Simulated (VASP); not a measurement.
# A VASP study of ZrSe3 (LDA): structure first, properties next, part 3 of 7

Aim: relax ZrSe3, then compute properties on the relaxed cell. The start is a cell from a database of measured crystal structures.

VASP 6.6.1; LDA; plane waves and PAW (Zr_sv, Se).

Still holding for the runs below: The k-mesh is coarse for a metal.

So far. Step 3 (Second relaxation): It ends with a largest force of 0.008 eV/Å and a pressure of 0.00 GPa. The volume moved by under 0.01 %: the run met its threshold at the first step. Step 4 (Single point with fields (LDA)): In this run the pressure is 0.00 GPa, small enough to go on.

**5. Band structure (LDA)**

Levels along the symmetry lines show where the bands peak and cross; KPOINTS_OPT computes them in the converged potential.

INCAR

```
SYSTEM = ZrSe3
PREC = Accurate
ENCUT = 400
EDIFF = 1E-06
NELM = 100
ISMEAR = 0
SIGMA = 0.05
LREAL = .FALSE.
ALGO = Normal
GGA = CA
NBANDS = 50
LASPH = .TRUE.
LORBIT = 11
LWAVE = .FALSE.
LCHARG = .FALSE.
KPAR = 4
```

POSCAR

```
ZrSe3
1.0
    5.2910288191      0.0000000000      0.0723775322
    0.0000000000      3.6394842878      0.0000000000
   -1.0770627976      0.0000000000      9.1246278016
Zr Se
2 6
Direct
    0.2797387606      0.2500000000      0.6656053252
    0.7202612394      0.7500000000      0.3343946748
    0.7608514160      0.2500000000      0.5586157873
    0.2391485840      0.7500000000      0.4413842127
    0.4574537842      0.2500000000      0.1646723995
    0.5425462158      0.7500000000      0.8353276005
    0.9187810535      0.2500000000      0.1621993837
    0.0812189465      0.7500000000      0.8378006163
```

KPOINTS

```
Automatic mesh
0
Gamma
4 5 2
0 0 0
```

KPOINTS_OPT

```
Line mode
12
Line-mode
Reciprocal
  0.00000000   0.00000000   0.00000000 GAMMA
  0.00000000   0.00000000   0.50000000 Y

  0.00000000   0.00000000   0.50000000 Y
 -0.47526261   0.00000000   0.58551862 H

 -0.47526261   0.00000000   0.58551862 H
 -0.50000000   0.00000000   0.50000000 C

 -0.50000000   0.00000000   0.50000000 C
 -0.50000000   0.50000000   0.50000000 E

 -0.50000000   0.50000000   0.50000000 E
 -0.52473739   0.50000000   0.41448138 M1

 -0.52473739   0.50000000   0.41448138 M1
 -0.50000000   0.50000000   0.00000000 A

 -0.50000000   0.50000000   0.00000000 A
 -0.50000000   0.00000000   0.00000000 X

 -0.50000000   0.00000000   0.00000000 X
 -0.52473739   0.00000000   0.41448138 H1

 -0.47526261   0.50000000   0.58551862 M
  0.00000000   0.50000000   0.50000000 D

  0.00000000   0.50000000   0.50000000 D
  0.00000000   0.50000000   0.00000000 Z

  0.00000000   0.00000000   0.50000000 Y
  0.00000000   0.50000000   0.50000000 D
```

PAW data sets: Zr_sv and Se (LDA family, release 64).

On the command line:

```console
$ mpirun -np 4 vasp_std
```

The program printed:

```text
[... set-up lines as in an earlier step ...]
 entering main loop
       N       E                     dE             d eps       ncg     rms          rms(c)
DAV:   1     0.369753631190E+03    0.36975E+03   -0.23783E+04  1800   0.897E+02
DAV:   2    -0.227664975263E+02   -0.39252E+03   -0.37470E+03  2166   0.247E+02
DAV:   3    -0.526878319341E+02   -0.29921E+02   -0.29504E+02  2552   0.587E+01
DAV:   4    -0.546493402358E+02   -0.19615E+01   -0.19460E+01  2688   0.118E+01
DAV:   5    -0.547034051331E+02   -0.54065E-01   -0.54061E-01  2384   0.167E+00    0.220E+01
DAV:   6    -0.524705097482E+02    0.22329E+01   -0.31309E+00  2010   0.864E+00    0.933E+00
DAV:   7    -0.523290138870E+02    0.14150E+00   -0.74708E-01  2308   0.303E+00    0.364E+00
DAV:   8    -0.523139425742E+02    0.15071E-01   -0.94511E-02  2270   0.116E+00    0.763E-01
DAV:   9    -0.523122008382E+02    0.17417E-02   -0.11769E-02  2124   0.459E-01    0.326E-01
DAV:  10    -0.523118510532E+02    0.34978E-03   -0.23160E-03  2328   0.197E-01    0.108E-01
DAV:  11    -0.523118600975E+02   -0.90443E-05   -0.35223E-04  2224   0.704E-02    0.364E-02
DAV:  12    -0.523118579647E+02    0.21328E-05   -0.12104E-05  2272   0.131E-02    0.157E-02
DAV:  13    -0.523118583884E+02   -0.42370E-06   -0.28814E-06  1920   0.789E-03
   1 F= -.52311858E+02 E0= -.52310110E+02  d E =-.349680E-02
 Start KPOINTS_OPT (optional k-point list driver)
k-point batch [1-18\132]
       N       E                     dE             ncg
DAV:   1     0.722510027773E+02   -0.35313E+04     1808
DAV:   2    -0.699357143058E+04   -0.70658E+04     2188
DAV:   3    -0.754096037042E+04   -0.54739E+03     2544
DAV:   4    -0.757996359990E+04   -0.39003E+02     2696
DAV:   5    -0.758113419562E+04   -0.11706E+01     2382
DAV:   6    -0.758114050667E+04   -0.63110E-02     2440
DAV:   7    -0.758114064103E+04   -0.13436E-03     2476
DAV:   8    -0.758114064325E+04   -0.22192E-05     2056
DAV:   9    -0.758114064335E+04   -0.10228E-06     1400
[...]
k-point batch [127-132\132]
       N       E                     dE             ncg
DAV:   1     0.120683422418E+05   -0.80815E+04      600
DAV:   2     0.977635092839E+04   -0.22920E+04      708
DAV:   3     0.960189008549E+04   -0.17446E+03      880
DAV:   4     0.959138716974E+04   -0.10503E+02      864
DAV:   5     0.959114475787E+04   -0.24241E+00      816
DAV:   6     0.959114348942E+04   -0.12684E-02      824
DAV:   7     0.959114346944E+04   -0.19986E-04      824
DAV:   8     0.959114346905E+04   -0.38409E-06      606
```

Elapsed: 2.4 min, on 4 MPI ranks of AMD EPYC 7R43, shared host; peak memory 1.1 GiB; 9 min of CPU time.

OUTCAR, selected parts (step 5):

```text
   k-points           NKPTS =     18   k-points in BZ     NKDIM =     18   number of bands    NBANDS=     50

   NELECT =      60.0000    total number of electrons

 E-fermi :   5.3938

 k-point     1 :       0.0000    0.0000    0.0000
  band No.  band energies     occupation
    ...
     25       4.4843      2.00000
     26       4.7898      2.00000
     27       4.8107      2.00000
     28       4.9648      2.00000
     29       5.3457      1.82680
     30       5.7682      0.00000
     31       6.2576      0.00000
     32       6.5000      0.00000
     33       8.3192      0.00000
     34       8.4891      0.00000
    ...

  Total        0.0333364      0.0037890     -0.0486297      0.0000000      0.0000000     -0.0014826
  in kB        0.3034820      0.0344940     -0.4427071      0.0000000      0.0000000     -0.0134970
  external PRESSURE =      -0.0349104 kB  Pullay stress =       0.0000000 kB

 POSITION                                       TOTAL-FORCE (eV/Angst)
 -----------------------------------------------------------------------------------
      0.76321      0.90987      6.09365         0.001310     -0.000000      0.004818
      3.45076      2.72961      3.10336        -0.001310     -0.000000     -0.004818
      3.42402      0.90987      5.15223         0.000005     -0.000000     -0.001484
      0.78994      2.72961      4.04478        -0.000005     -0.000000      0.001484
      2.24304      0.90987      1.53568         0.001957     -0.000000      0.007203
      1.97093      2.72961      7.66132        -0.001957     -0.000000     -0.007203
      4.68660      0.90987      1.54651         0.003881     -0.000000      0.006221
     -0.47263      2.72961      7.65050        -0.003881      0.000000     -0.006221
 -----------------------------------------------------------------------------------
    total drift:                               -0.000000     -0.000000      0.000000

  FREE ENERGIE OF THE ION-ELECTRON SYSTEM (eV)
  ---------------------------------------------------
  free  energy   TOTEN  =       -52.3118583884 eV

  energy  without entropy=      -52.3083615866  energy(sigma->0) =      -52.31010999

[... 8 parts as in an earlier step ...]

[... 8 further parts left out ...]
```

Spin-orbit coupling is off here; it would split degenerate levels.

Numbers from this step:

- bands: 50
- pressure: -0.003491 GPa

Electronic bands along the path, in eV, zero at the Fermi level; # counts the bands kept:

| point | #13 | #14 | #15 | #16 | #17 | #18 | #19 | #20 |
| --- | --- | --- | --- | --- | --- | --- | --- | --- |
| Γ | -0.58 | -0.43 | -0.05 | 0.37 | 0.86 | 1.11 | 2.93 | 3.10 |
| 0.45 of the way | -0.57 | -0.45 | -0.11 | 0.31 | 0.59 | 1.32 | 2.98 | 3.03 |
| Y | -0.51 | -0.38 | -0.24 | 0.23 | 0.48 | 1.40 | 2.96 | 3.06 |
| 0.55 of the way | -0.98 | -0.59 | -0.41 | 0.07 | 0.87 | 1.45 | 1.77 | 2.09 |
| H | -1.46 | -0.98 | -0.28 | -0.24 | -0.10 | 0.29 | 1.35 | 1.50 |
| 0.55 of the way | -1.46 | -1.06 | -0.29 | -0.25 | -0.11 | 0.24 | 1.35 | 1.49 |
| C | -1.46 | -1.08 | -0.29 | -0.26 | -0.11 | 0.22 | 1.35 | 1.49 |
| 0.45 of the way | -1.20 | -1.17 | -0.98 | -0.89 | -0.07 | 0.20 | 2.29 | 2.35 |
| E | -1.57 | -1.57 | -1.40 | -1.40 | 0.09 | 0.09 | 2.74 | 2.74 |
| 0.45 of the way | -1.57 | -1.57 | -1.40 | -1.40 | 0.10 | 0.10 | 2.73 | 2.73 |
| M1 | -1.58 | -1.58 | -1.40 | -1.40 | 0.14 | 0.14 | 2.72 | 2.72 |
| 0.45 of the way | -1.62 | -1.62 | -1.45 | -1.45 | 0.11 | 0.11 | 2.65 | 2.65 |
| A | -1.70 | -1.70 | -1.45 | -1.45 | 0.09 | 0.09 | 2.61 | 2.61 |
| 0.45 of the way | -1.48 | -1.41 | -1.08 | -0.94 | -0.08 | 0.21 | 2.24 | 2.35 |
| X | -1.09 | -0.90 | -0.11 | -0.07 | 0.21 | 0.48 | 1.33 | 1.49 |
| 0.55 of the way | -1.30 | -0.92 | -0.21 | -0.13 | 0.08 | 0.37 | 1.35 | 1.50 |
| H1 | -1.46 | -0.98 | -0.28 | -0.24 | -0.10 | 0.29 | 1.35 | 1.50 |
| jump to M | -1.58 | -1.58 | -1.40 | -1.40 | 0.14 | 0.14 | 2.72 | 2.72 |
| 0.45 of the way | -1.60 | -1.60 | -1.35 | -1.35 | 2.24 | 2.24 | 2.43 | 2.43 |
| D | -1.86 | -1.86 | -1.17 | -1.17 | 2.42 | 2.42 | 3.26 | 3.26 |
| 0.55 of the way | -1.58 | -1.58 | -1.20 | -1.20 | 2.38 | 2.38 | 3.26 | 3.26 |
| Z | -1.44 | -1.44 | -1.23 | -1.23 | 2.35 | 2.35 | 3.26 | 3.26 |
| jump to Y | -0.51 | -0.38 | -0.24 | 0.23 | 0.48 | 1.40 | 2.96 | 3.06 |
| 0.45 of the way | -1.00 | -0.94 | -0.80 | -0.76 | 1.56 | 2.35 | 2.75 | 3.01 |
| D | -1.86 | -1.86 | -1.17 | -1.17 | 2.42 | 2.42 | 3.26 | 3.26 |

Of the projections kept (Zr, Se), the largest for each band there; the rest of the weight can lie on other orbitals:

| point | #13 | #14 | #15 | #16 | #17 | #18 | #19 | #20 |
| --- | --- | --- | --- | --- | --- | --- | --- | --- |
| Γ | Se 0.80 | Se 0.61 | Se 0.69 | Se 0.95 | Zr 0.56 | Zr 0.84 | Zr 0.81 | Zr 0.71 |
| Y | Se 0.63 | Se 0.83 | Se 0.71 | Se 0.92 | Zr 0.85 | Zr 0.73 | Zr 0.73 | Zr 0.82 |
| H | Se 0.75 | Se 0.78 | Se 0.90 | Se 0.87 | Se 0.90 | Se 0.88 | Zr 0.76 | Zr 0.70 |
| C | Se 0.76 | Se 0.75 | Se 0.90 | Se 0.86 | Se 0.91 | Se 0.88 | Zr 0.77 | Zr 0.70 |
| E | Se 0.68 | Se 0.68 | Se 0.83 | Se 0.83 | Se 0.91 | Se 0.91 | Zr 0.81 | Zr 0.81 |
| M1 | Se 0.70 | Se 0.70 | Se 0.80 | Se 0.80 | Se 0.91 | Se 0.91 | Zr 0.81 | Zr 0.81 |

There is no gap at this level.

**6. Density of states (LDA)**

Here the states are counted by energy and projected on the atoms. The mesh is finer than in the run before.

INCAR, as its differences from that of step 5:

```diff
@@ -5,3 +5,3 @@
 NELM = 100
-ISMEAR = 0
+ISMEAR = -5
 SIGMA = 0.05
@@ -16 +16,2 @@
 KPAR = 4
+NEDOS = 2001
```

POSCAR is that of step 5.

KPOINTS

```
Automatic mesh
0
Gamma
6 8 3
0 0 0
```

On the command line:

```console
$ mpirun -np 4 vasp_std
```

The program printed:

```text
[... set-up lines as in an earlier step ...]
 entering main loop
       N       E                     dE             d eps       ncg     rms          rms(c)
DAV:   1     0.364996925109E+03    0.36500E+03   -0.23787E+04  5040   0.895E+02
DAV:   2    -0.232375572248E+02   -0.38823E+03   -0.37182E+03  6058   0.248E+02
DAV:   3    -0.527659823120E+02   -0.29528E+02   -0.29158E+02  7084   0.581E+01
DAV:   4    -0.546991692000E+02   -0.19332E+01   -0.19179E+01  7448   0.117E+01
DAV:   5    -0.547510966167E+02   -0.51927E-01   -0.51924E-01  6598   0.165E+00    0.220E+01
DAV:   6    -0.525445699899E+02    0.22065E+01   -0.32507E+00  5560   0.865E+00    0.932E+00
DAV:   7    -0.524207358486E+02    0.12383E+00   -0.82334E-01  6458   0.331E+00    0.358E+00
DAV:   8    -0.523908638865E+02    0.29872E-01   -0.11600E-01  6088   0.135E+00    0.990E-01
DAV:   9    -0.523872322410E+02    0.36316E-02   -0.18944E-02  5920   0.495E-01    0.337E-01
DAV:  10    -0.523893458835E+02   -0.21136E-02   -0.19262E-03  6562   0.204E-01    0.141E-01
DAV:  11    -0.523885889154E+02    0.75697E-03   -0.50302E-04  6236   0.877E-02    0.361E-02
DAV:  12    -0.523885371817E+02    0.51734E-04   -0.29417E-05  5950   0.208E-02    0.202E-02
DAV:  13    -0.523884999640E+02    0.37218E-04   -0.86073E-06  5636   0.103E-02    0.365E-03
DAV:  14    -0.523885351163E+02   -0.35152E-04   -0.10030E-06  3390   0.415E-03    0.169E-03
DAV:  15    -0.523885464041E+02   -0.11288E-04   -0.18602E-07  2954   0.171E-03    0.492E-04
DAV:  16    -0.523885445449E+02    0.18592E-05   -0.27280E-08  2864   0.748E-04    0.254E-04
DAV:  17    -0.523885447741E+02   -0.22920E-06   -0.78631E-09  2848   0.339E-04
   1 F= -.52388545E+02 E0= -.52388545E+02  d E =0.000000E+00
 -----------------------------------------------------------------------------
|                                                                             |
|           W    W    AA    RRRRR   N    N  II  N    N   GGGG   !!!           |
|           W    W   A  A   R    R  NN   N  II  NN   N  G    G  !!!           |
|           W    W  A    A  R    R  N N  N  II  N N  N  G       !!!           |
|           W WW W  AAAAAA  RRRRR   N  N N  II  N  N N  G  GGG   !            |
|           WW  WW  A    A  R   R   N   NN  II  N   NN  G    G                |
|           W    W  A    A  R    R  N    N  II  N    N   GGGG   !!!           |
|                                                                             |
|     Tetrahedron method does not include variations of the Fermi             |
|     occupations, so forces and stress will be inaccurate. We suggest        |
|     using a different smearing scheme ISMEAR = 1 or 2 for metals in         |
|     relaxations.                                                            |
|                                                                             |
 -----------------------------------------------------------------------------
```

Wall time 1.8 min (4 MPI ranks); peak memory 1.2 GiB; 6.6 min of CPU time.

OUTCAR, selected parts (step 6):

```text
   k-points           NKPTS =     50   k-points in BZ     NKDIM =     50   number of bands    NBANDS=     50

   NELECT =      60.0000    total number of electrons

 E-fermi :   5.5138

 k-point     1 :       0.0000    0.0000    0.0000
  band No.  band energies     occupation
    ...
     25       4.4882      2.00000
     26       4.7686      2.00000
     27       4.8486      2.00000
     28       4.9405      2.00000
     29       5.3768      2.00000
     30       5.8758      0.12704
     31       6.2605      0.00000
     32       6.5236      0.00000
     33       8.3481      0.00000
     34       8.5185      0.00000
    ...

  Total       -1.7577456      1.2709177     -0.0343516      0.0000000      0.0000000     -0.1068346
  in kB      -16.0018715     11.5699692     -0.3127245      0.0000000      0.0000000     -0.9725832
  external PRESSURE =      -1.5815423 kB  Pullay stress =       0.0000000 kB

 POSITION                                       TOTAL-FORCE (eV/Angst)
 -----------------------------------------------------------------------------------
      0.76321      0.90987      6.09365         0.015967      0.000000     -0.288717
      3.45076      2.72961      3.10336        -0.015967      0.000000      0.288717
      3.42402      0.90987      5.15223        -0.005880      0.000000     -0.146097
      0.78994      2.72961      4.04478         0.005880     -0.000000      0.146097
      2.24304      0.90987      1.53568         0.110025      0.000000      0.008158
      1.97093      2.72961      7.66132        -0.110025      0.000000     -0.008158
      4.68660      0.90987      1.54651        -0.126157      0.000000     -0.047129
     -0.47263      2.72961      7.65050         0.126157      0.000000      0.047129
 -----------------------------------------------------------------------------------
    total drift:                               -0.000000     -0.000000      0.000000

  FREE ENERGIE OF THE ION-ELECTRON SYSTEM (eV)
  ---------------------------------------------------
  free  energy   TOTEN  =       -52.3885447741 eV

  energy  without entropy=      -52.3885447741  energy(sigma->0) =      -52.38854477

[... 7 parts as in an earlier step ...]

[... 9 further parts left out ...]
```

On this mesh force components of up to 0.29 eV/Å appear, so the relaxed positions are not converged with the sampling. With tetrahedra the forces and stress of a metal are not exact derivatives of the energy.

Numbers from this step:

| Property | Result |
| --- | --- |
| SCF cycles | 17 |
| irreducible k-points | 50 |
| free energy (TOTEN) | -52.3885 eV |
| Fermi energy | 5.514 eV |
| pressure | -0.1582 GPa |
| DOS at the Fermi level | 1.313 states/eV/cell |

The density of states has structure finer than the step of the table below, so its rows give means over 1 eV, whole bins alone (the curve runs from -12.0 to 2.92 eV). Peaks (eV: height): total -4.5: 6.56, -4.2: 6.43, -2.7: 8.78, -1.3: 12.3; Se p -4.5: 2.49, -2.7: 3.75, -2.1: 2.96, -1.3: 5.60; Zr d -2.7: 1.05, -1.3: 1.64, 2.5: 3.60; Se s -11.2: 2.79; Se d -2.7: 0.0856, -1.3: 0.0907, 2.4: 0.219.

States under -12.0 eV and over 2.9 eV are left out. The density of states by energy, zero at the Fermi level; means over each step; values in states/eV/cell:

| energy (eV) | total | Se p | Zr d | Se s | Se d | Zr p | Zr s |
| --- | --- | --- | --- | --- | --- | --- | --- |
| -11 | 1.63 | 0.0174 | 0.0210 | 1.23 | 0.00288 | 0.00529 | 3.5e-4 |
| -10 | 0 | 0 | 0 | 0 | 0 | 0 | 0 |
| -9 | 0 | 0 | 0 | 0 | 0 | 0 | 0 |
| -8 | 0 | 0 | 0 | 0 | 0 | 0 | 0 |
| -7 | 0 | 0 | 0 | 0 | 0 | 0 | 0 |
| -6 | 1.23 | 0.573 | 0.0472 | 0.0306 | 0.00502 | 0.00414 | 0.00876 |
| -5 | 4.28 | 1.67 | 0.189 | 0.0855 | 0.0212 | 0.0281 | 0.133 |
| -4 | 5.41 | 2.14 | 0.385 | 0.133 | 0.0410 | 0.0641 | 0.0674 |
| -3 | 6.75 | 2.82 | 0.729 | 0.103 | 0.0620 | 0.0720 | 0.0503 |
| -2 | 6.57 | 2.92 | 0.750 | 0.0637 | 0.0534 | 0.0706 | 0.0263 |
| -1 | 6.93 | 3.23 | 0.914 | 0.0673 | 0.0551 | 0.0696 | 0.0184 |
| 0 | 1.42 | 0.711 | 0.140 | 0.0306 | 0.0248 | 0.00705 | 0.00142 |
| 1 | 2.03 | 0.641 | 0.546 | 0.0525 | 0.0660 | 0.00472 | 0.00804 |
| 2 | 4.02 | 0.564 | 1.95 | 0.0996 | 0.126 | 0.0101 | 0.0125 |

Force by atom:

| atom | x (eV/Å) | y (eV/Å) | z (eV/Å) | size |
| --- | --- | --- | --- | --- |
| Zr1 | 0.016 | 0.000 | -0.289 | 0.289 |
| Zr2 | -0.016 | 0.000 | 0.289 | 0.289 |
| Se3 | -0.006 | 0.000 | -0.146 | 0.146 |
| Se4 | 0.006 | 0.000 | 0.146 | 0.146 |
| Se5 | 0.110 | 0.000 | 0.008 | 0.110 |
| Se6 | -0.110 | 0.000 | -0.008 | 0.110 |
| Se7 | -0.126 | 0.000 | -0.047 | 0.135 |
| Se8 | 0.126 | 0.000 | 0.047 | 0.135 |

The finer mesh and the other smearing move the Fermi level by +0.12 eV from the 4×5×2 run, one measure of the sampling error in the zero of the bands above. Of the states within 0.3 eV of the Fermi level, the largest shares in the PAW spheres are Se p 51 % and Zr d 8 %. The rest lies in smaller channels or between the spheres.

(Continued in part 4 of 7.)

[Lines on the potential files, build, host, timing and source positions are cut from VASP's logs without a mark.]

[Logs are printed without paths, hosts, clocks, repeated set-up lines and the standing remarks that a program may print on its own settings, such as how far it seeks lower states.]

[Hosts, paths, dates, database ids (printed as entryN), source tags and the programs' standing remarks are cut or masked in the printed files.]

[A measured line is paired with the nearest computed mode of its activity, which favours agreement.]

[In band tables of VASP the shares of atoms and orbitals are scaled to a sum of 1 inside the atoms' spheres.]
